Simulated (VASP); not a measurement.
# LaTe (Pm-3m) in VASP: single point with r2SCAN

Aim: the single point of LaTe with r2SCAN.

All numbers are computed with VASP 6.6.1; they aren't measurements. Logs are shortened: lines on timing, memory, paths and dates and some standing lists are left out, and cuts for length are marked.

## (1) The cell of the first run

The structure is cubic, space group Pm-3m (No. 221). The conventional cell has a = 3.948 Å, b = 3.948 Å, c = 3.948 Å, α = 90.00°, β = 90.00°, γ = 90.00°. La (site symmetry m-3m) has 8 Te at 3.42 Å and 6 La at 3.95 Å within 4.5 Å. Te (site symmetry m-3m) has 8 La at 3.42 Å and 6 Te at 3.95 Å within 4.5 Å.

## (2) Single point, r2SCAN

Contents of POSCAR:

```
LaTe
1.0
    3.9476522531      0.0000000000      0.0000000000
    0.0000000000      3.9476522531      0.0000000000
    0.0000000000      0.0000000000      3.9476522531
La Te
1 1
Direct
    0.0000000000      0.0000000000      0.0000000000
    0.5000000000      0.5000000000      0.5000000000
```

Contents of INCAR.step1:

```
PREC = Accurate
ENCUT = 550
ISMEAR = 0
SIGMA = 0.1
LREAL = F
LASPH = T
NELM = 200
NBANDS = 16
GGA = PE
ALGO = Normal
EDIFF = 1E-5
LWAVE = T
LCHARG = F
GGA_COMPAT = F
LMAXMIX = 6
```

Contents of INCAR.step2:

```
PREC = Accurate
ENCUT = 550
EDIFF = 1E-6
ISMEAR = 0
SIGMA = 0.1
LREAL = F
LASPH = T
NELM = 200
ALGO = Normal
ISIF = 2
LWAVE = F
LCHARG = F
METAGGA = R2SCAN
LMIXTAU = T
NBANDS = 16
ISTART = 1
GGA_COMPAT = F
LMAXMIX = 6
```

Contents of KPOINTS:

```
regular mesh
0
Gamma
  6 6 6
```

Potentials or basis: VASP PAW PBE potentials, release 64 (La, Te).

The run is started by

```sh
$ cat potpaw_PBE.64/La/POTCAR potpaw_PBE.64/Te/POTCAR > POTCAR
$ cp INCAR.step1 INCAR
$ mpirun -np 1 vasp_std > vasp.out
$ cp INCAR.step2 INCAR
$ mpirun -np 1 vasp_std > vasp.out
```

OUTCAR:

```text
PREC = Accurate
   ENCUT = 550
   EDIFF = 1E-6
   ISMEAR = 0
   LREAL = F
   LASPH = T
   NELM = 200
   ISIF = 2
   METAGGA = R2SCAN
   ISTART = 1

 ion  position               nearest neighbor table
   1  0.000  0.000  0.000-   2 3.42   2 3.42   2 3.42   2 3.42   2 3.42   2 3.42   2 3.42   2 3.42

   2  0.500  0.500  0.500-   1 3.42   1 3.42   1 3.42   1 3.42   1 3.42   1 3.42   1 3.42   1 3.42

  LATTYP: Found a simple cubic cell.
 ALAT       =     3.9476522531

  Lattice vectors:

 A1 = (   3.9476522531,   0.0000000000,   0.0000000000)
 A2 = (   0.0000000000,   3.9476522531,   0.0000000000)
 A3 = (   0.0000000000,   0.0000000000,   3.9476522531)

Analysis of symmetry for initial positions (statically):
=====================================================================
 Subroutine PRICEL returns:
 Original cell was already a primitive cell.

 Routine SETGRP: Setting up the symmetry group for a
 simple cubic supercell.

 Subroutine GETGRP returns: Found 48 space group operations
 (whereof 48 operations were pure point group operations)
 out of a pool of 48 trial point group operations.

The static configuration has the point symmetry O_h .

Analysis of symmetry for dynamics (positions and initial velocities):
=====================================================================
 Subroutine PRICEL returns:
 Original cell was already a primitive cell.

 Routine SETGRP: Setting up the symmetry group for a
 simple cubic supercell.

 Subroutine GETGRP returns: Found 48 space group operations
 (whereof 48 operations were pure point group operations)
 out of a pool of 48 trial point group operations.

The dynamic configuration has the point symmetry O_h .

 Subroutine INISYM returns: Found 48 space group operations
 (whereof 48 operations are pure point group operations),
 and found     1 'primitive' translations

----------------------------------------------------------------------------------------

                                     Primitive cell

  volume of cell :      61.5200

  direct lattice vectors                    reciprocal lattice vectors
     3.947652253  0.000000000  0.000000000     0.253315119  0.000000000  0.000000000
     0.000000000  3.947652253  0.000000000     0.000000000  0.253315119  0.000000000
     0.000000000  0.000000000  3.947652253     0.000000000  0.000000000  0.253315119

  length of vectors
     3.947652253  3.947652253  3.947652253     0.253315119  0.253315119  0.253315119

  position of ions in fractional coordinates (direct lattice)
     0.000000000  0.000000000  0.000000000
     0.500000000  0.500000000  0.500000000

  ion indices of the primitive-cell ions
   primitive index   ion index
                 1           1
                 2           2

----------------------------------------------------------------------------------------

 KPOINTS: regular mesh

Automatic generation of k-mesh.
 Grid dimensions read from file:
 generate k-points for:    6    6    6

 Generating k-lattice:

  Cartesian coordinates                     Fractional coordinates (reciprocal lattice)
     0.042219186  0.000000000  0.000000000     0.166666667  0.000000000  0.000000000
     0.000000000  0.042219186  0.000000000     0.000000000  0.166666667  0.000000000
     0.000000000  0.000000000  0.042219186     0.000000000  0.000000000  0.166666667

  Length of vectors
     0.042219186  0.042219186  0.042219186

  Shift w.r.t. Gamma in fractional coordinates (k-lattice)
     0.000000000  0.000000000  0.000000000

 Subroutine IBZKPT returns following result:
 ===========================================

 Found     20 irreducible k-points:

 Following reciprocal coordinates:
            Coordinates               Weight
  0.000000  0.000000  0.000000      1.000000
  0.166667  0.000000  0.000000      6.000000
  0.333333  0.000000  0.000000      6.000000
  0.500000  0.000000  0.000000      3.000000
  0.166667  0.166667  0.000000     12.000000
  0.333333  0.166667  0.000000     24.000000
[... 12 lines left out ...]
  0.500000  0.500000  0.333333      6.000000
  0.500000  0.500000  0.500000      1.000000
   k-points           NKPTS =     20   k-points in BZ     NKDIM =     20   number of bands    NBANDS=     16
   number of dos      NEDOS =    301   number of ions     NIONS =      2
   total plane-waves  NPLWV =  27000
   dimension x,y,z NGX =    30 NGY =   30 NGZ =   30
   dimension x,y,z NGXF=    60 NGYF=   60 NGZF=   60
   ions per type =               1   1
   NGX,Y,Z   is equivalent  to a cutoff of  12.63, 12.63, 12.63 a.u.
   NGXF,Y,Z  is equivalent  to a cutoff of  25.27, 25.27, 25.27 a.u.
 SYSTEM =  unknown system
   PREC   = accura    normal or accurate (medium, high low for compatibility)
   ISTART =      1    job   : 0-new  1-cont  2-samecut
   ICHARG =      0    charge: 1-file 2-atom 10-const
   ISPIN  =      1    spin polarized calculation?
   LNONCOLLINEAR =      F non collinear calculations
   LSORBIT =      F    spin-orbit coupling
   LASPH  =      T    aspherical Exc in radial PAW
   ENCUT  =  550.0 eV  40.42 Ry    6.36 a.u.   7.55  7.55  7.55*2*pi/ulx,y,z
   NELM   =    200;   NELMIN=  2; NELMDL=  0     # of ELM steps
   EDIFF  = 0.1E-05   stopping-criterion for ELM
   LREAL  =      F    real-space projection
[... 7 lines left out ...]
   TEBEG  =    0.0;   TEEND  =   0.0 temperature during run
   PSTRESS=    0.0 pullay stress
   NELECT =      17.0000    total number of electrons
   NUPDOWN=      -1.0000    fix difference up-down
   EMIN   =  10.00;   EMAX   =-10.00  energy-range for DOS
   EFERMI =   0.00;   METHOD = LEGACY
   ISMEAR =     0;   SIGMA  =   0.10  broadening in eV -4-tet -1-fermi 0-gaus
   EFERMI_NEDOS =   21; number of points for ismear=-14 and -15
   IALGO  =     38    algorithm
   IMIX   =      4    mixing-type and parameters
     AMIX     =   0.40;   BMIX     =  1.00
     AMIX_MAG =   1.60;   BMIX_MAG =  1.00
  volume/ion in A,a.u.               =      30.76       207.58
  Fermi-wavevector in a.u.,A,eV,Ry     =   1.066315  2.015043 15.470205  1.137028
  Thomas-Fermi vector in A             =   2.201895
   LORBIT       =      0    0 simple, 1 ext, 2 COOP (PROOUT), +10 PAW based schemes
   METAGGA = R2SCAN    functional components
   LHFCALC =     F    Hartree Fock is set to
   AEXX    =    0.0000 exact exchange contribution
   IVDW    =     0    specifies the selected vdW correction
   LEPSILON=     F    determine dielectric tensor
   LRPA    =     F    only Hartree local field effects (RPA)
 non-spin polarized calculation
 Gauss-broadening in eV      SIGMA  =   0.10
  energy-cutoff  :      550.00
  volume of cell :       61.52
 maximum number of plane-waves:      1856
   NGX = 15   NGY = 15   NGZ = 15

 number of electron      16.9999999 magnetization

 Free energy of the ion-electron system (eV)
  ---------------------------------------------------
  ext. energy  EPLUGINS =         0.00000000
  ---------------------------------------------------
  free energy    TOTEN  =       -58.49445431 eV

  energy without entropy =      -58.48689746  energy(sigma->0) =      -58.49067589

 E-fermi :   9.2445     XC(G=0): -10.4809

 val. band max:        9.1390233392   @ k =   0.3333   0.3333   0.0000
 cond. band min:       9.3298696674   @ k =   0.3333   0.1667   0.1667
 fundamental gap:      0.1908463281
 Fermi energy:         9.2445301196

 k-point     1 :       0.0000    0.0000    0.0000
  band No.  band energies     occupation
      1     -25.4508      2.00000
      2      -8.5411      2.00000
      3      -8.5411      2.00000
      4      -8.5411      2.00000
      5      -3.6441      2.00000
      6       7.3801      2.00000
[... 8 lines left out ...]
     15      11.3286      0.00000
     16      11.3286      0.00000

 k-point     2 :       0.1667    0.0000    0.0000
  band No.  band energies     occupation
      1     -25.4406      2.00000
      2      -8.7252      2.00000
      3      -8.5243      2.00000
      4      -8.5243      2.00000
      5      -3.3780      2.00000
      6       5.8873      2.00000
[... 8 lines left out ...]
     15      11.1879      0.00000
     16      11.1879      0.00000

 k-point     3 :       0.3333    0.0000    0.0000
  band No.  band energies     occupation
      1     -25.4201      2.00000
      2      -9.0582      2.00000
      3      -8.4905      2.00000
      4      -8.4905      2.00000
      5      -2.8170      2.00000
      6       4.2118      2.00000
[... 8 lines left out ...]
     15      11.1078      0.00000
     16      11.1078      0.00000

 k-point     4 :       0.5000    0.0000    0.0000
  band No.  band energies     occupation
      1     -25.4098      2.00000
      2      -9.2110      2.00000
      3      -8.4735      2.00000
      4      -8.4735      2.00000
      5      -2.5037      2.00000
      6       3.4997      2.00000
[... 8 lines left out ...]
     15      11.1039      0.00000
     16      11.1039      0.00000

 k-point     5 :       0.1667    0.1667    0.0000
  band No.  band energies     occupation
      1     -25.4306      2.00000
      2      -8.7335      2.00000
      3      -8.6603      2.00000
      4      -8.5088      2.00000
      5      -3.1786      2.00000
      6       5.6874      2.00000
[... 8 lines left out ...]
     15      11.0997      0.00000
     16      11.1819      0.00000

 k-point     6 :       0.3333    0.1667    0.0000
  band No.  band energies     occupation
      1     -25.4104      2.00000
      2      -9.0167      2.00000
      3      -8.6374      2.00000
      4      -8.4776      2.00000
      5      -2.7706      2.00000
      6       4.4304      2.00000
[... 8 lines left out ...]
     15      11.0521      0.00000
     16      11.1247      0.00000

 k-point     7 :       0.5000    0.1667    0.0000
  band No.  band energies     occupation
      1     -25.4002      2.00000
      2      -9.1605      2.00000
      3      -8.6122      2.00000
      4      -8.4618      2.00000
      5      -2.5539      2.00000
      6       3.8556      2.00000
[... 8 lines left out ...]
     15      11.0732      0.00000
     16      11.1049      0.00000

 k-point     8 :       0.3333    0.3333    0.0000
  band No.  band energies     occupation
      1     -25.3908      2.00000
      2      -8.9546      2.00000
      3      -8.8900      2.00000
      4      -8.4515      2.00000
      5      -2.6952      2.00000
      6       4.7444      2.00000
[... 8 lines left out ...]
     15      10.9592      0.00000
     16      11.1596      0.00000

 k-point     9 :       0.5000    0.3333    0.0000
  band No.  band energies     occupation
      1     -25.3809      2.00000
      2      -9.0555      2.00000
      3      -8.8754      2.00000
      4      -8.4384      2.00000
      5      -2.6658      2.00000
      6       4.6726      2.00000
[... 8 lines left out ...]
     15      11.0323      0.00000
     16      11.1065      0.00000
[... 96 lines left out ...]
 k-point    15 :       0.5000    0.3333    0.1667
  band No.  band energies     occupation
      1     -25.3718      2.00000
      2      -9.0223      2.00000
      3      -8.8526      2.00000
      4      -8.5634      2.00000
      5      -2.5655      2.00000
      6       4.5946      2.00000
[... 8 lines left out ...]
     15      11.0510      0.00000
     16      11.1342      0.00000

 k-point    16 :       0.5000    0.5000    0.1667
  band No.  band energies     occupation
      1     -25.3622      2.00000
      2      -8.9741      2.00000
      3      -8.9741      2.00000
      4      -8.5479      2.00000
      5      -2.5759      2.00000
      6       4.8314      2.00000
[... 8 lines left out ...]
     15      11.1907      0.00000
     16      11.1907      0.00000

 k-point    17 :       0.3333    0.3333    0.3333
  band No.  band energies     occupation
      1     -25.3628      2.00000
      2      -8.8701      2.00000
      3      -8.8166      2.00000
      4      -8.8166      2.00000
      5      -2.4394      2.00000
      6       4.6565      2.00000
[... 8 lines left out ...]
     15      11.0816      0.00000
     16      11.2877      0.00000

 k-point    18 :       0.5000    0.3333    0.3333
  band No.  band energies     occupation
      1     -25.3534      2.00000
      2      -8.9545      2.00000
      3      -8.8174      2.00000
      4      -8.7916      2.00000
      5      -2.3453      2.00000
      6       4.3575      2.00000
[... 8 lines left out ...]
     15      11.0792      0.00000
     16      11.4137      0.00000

 k-point    19 :       0.5000    0.5000    0.3333
  band No.  band energies     occupation
      1     -25.3442      2.00000
      2      -8.9198      2.00000
      3      -8.9198      2.00000
      4      -8.7804      2.00000
      5      -2.2231      2.00000
      6       4.2178      2.00000
[... 8 lines left out ...]
     15      11.0686      0.00000
     16      11.6331      0.00000

 k-point    20 :       0.5000    0.5000    0.5000
  band No.  band energies     occupation
      1     -25.3351      2.00000
      2      -8.8922      2.00000
      3      -8.8922      2.00000
      4      -8.8922      2.00000
      5      -2.0118      2.00000
      6       3.9523      2.00000
[... 8 lines left out ...]
     15      11.0663      0.00000
     16      13.4385      0.00000

------------------------ aborting loop because EDIFF is reached ----------------------------------------

  FORCE on cell =-STRESS in cart. coord.  units (eV):
  Direction    XX          YY          ZZ          XY          YZ          ZX
  --------------------------------------------------------------------------------------
  -------------------------------------------------------------------------------------
  Total       -0.0143034     -0.0143034     -0.0143034      0.0000000     -0.0000000      0.0000000
  in kB       -0.3725058     -0.3725058     -0.3725058      0.0000000     -0.0000000      0.0000000
  external PRESSURE =      -0.3725058 kB  Pullay stress =       0.0000000 kB

 VOLUME and BASIS-vectors are now :
 -----------------------------------------------------------------------------
  energy-cutoff  :      550.00
  volume of cell :       61.52
      direct lattice vectors                 reciprocal lattice vectors
     3.947652253  0.000000000  0.000000000     0.253315119  0.000000000  0.000000000
     0.000000000  3.947652253  0.000000000     0.000000000  0.253315119  0.000000000
     0.000000000  0.000000000  3.947652253     0.000000000  0.000000000  0.253315119

 POSITION                                       TOTAL-FORCE (eV/Angst)
 -----------------------------------------------------------------------------------
      0.00000      0.00000      0.00000         0.000000      0.000000      0.000000
      1.97383      1.97383      1.97383         0.000000      0.000000      0.000000
 -----------------------------------------------------------------------------------
    total drift:                               -0.000000      0.000000     -0.000000

  FREE ENERGIE OF THE ION-ELECTRON SYSTEM (eV)
  ---------------------------------------------------
  free  energy   TOTEN  =       -58.4944543086 eV

  energy  without entropy=      -58.4868974617  energy(sigma->0) =      -58.49067589
```

It took 1.7 min on 1 thread of Intel Xeon 8481C, shared host; peak memory 0.19 GiB.

What came out:

| Item | Value |
| --- | --- |
| Free energy | -58.4945 eV |
| Pressure | 0.0 GPa |
| Band gap on the k mesh | zero (an odd number of electrons rules out a gap without spin polarisation) |

Caveat: the PAW data sets were made with another functional, which shifts forces and pressure a little; spin-orbit coupling is left out, which moves the levels of the heavy elements; an odd number of electrons without spin polarisation forces a metal; a magnetic or distorted state may lie lower.

The gap in the log of VASP goes by the Fermi energy; the results here count the filled bands.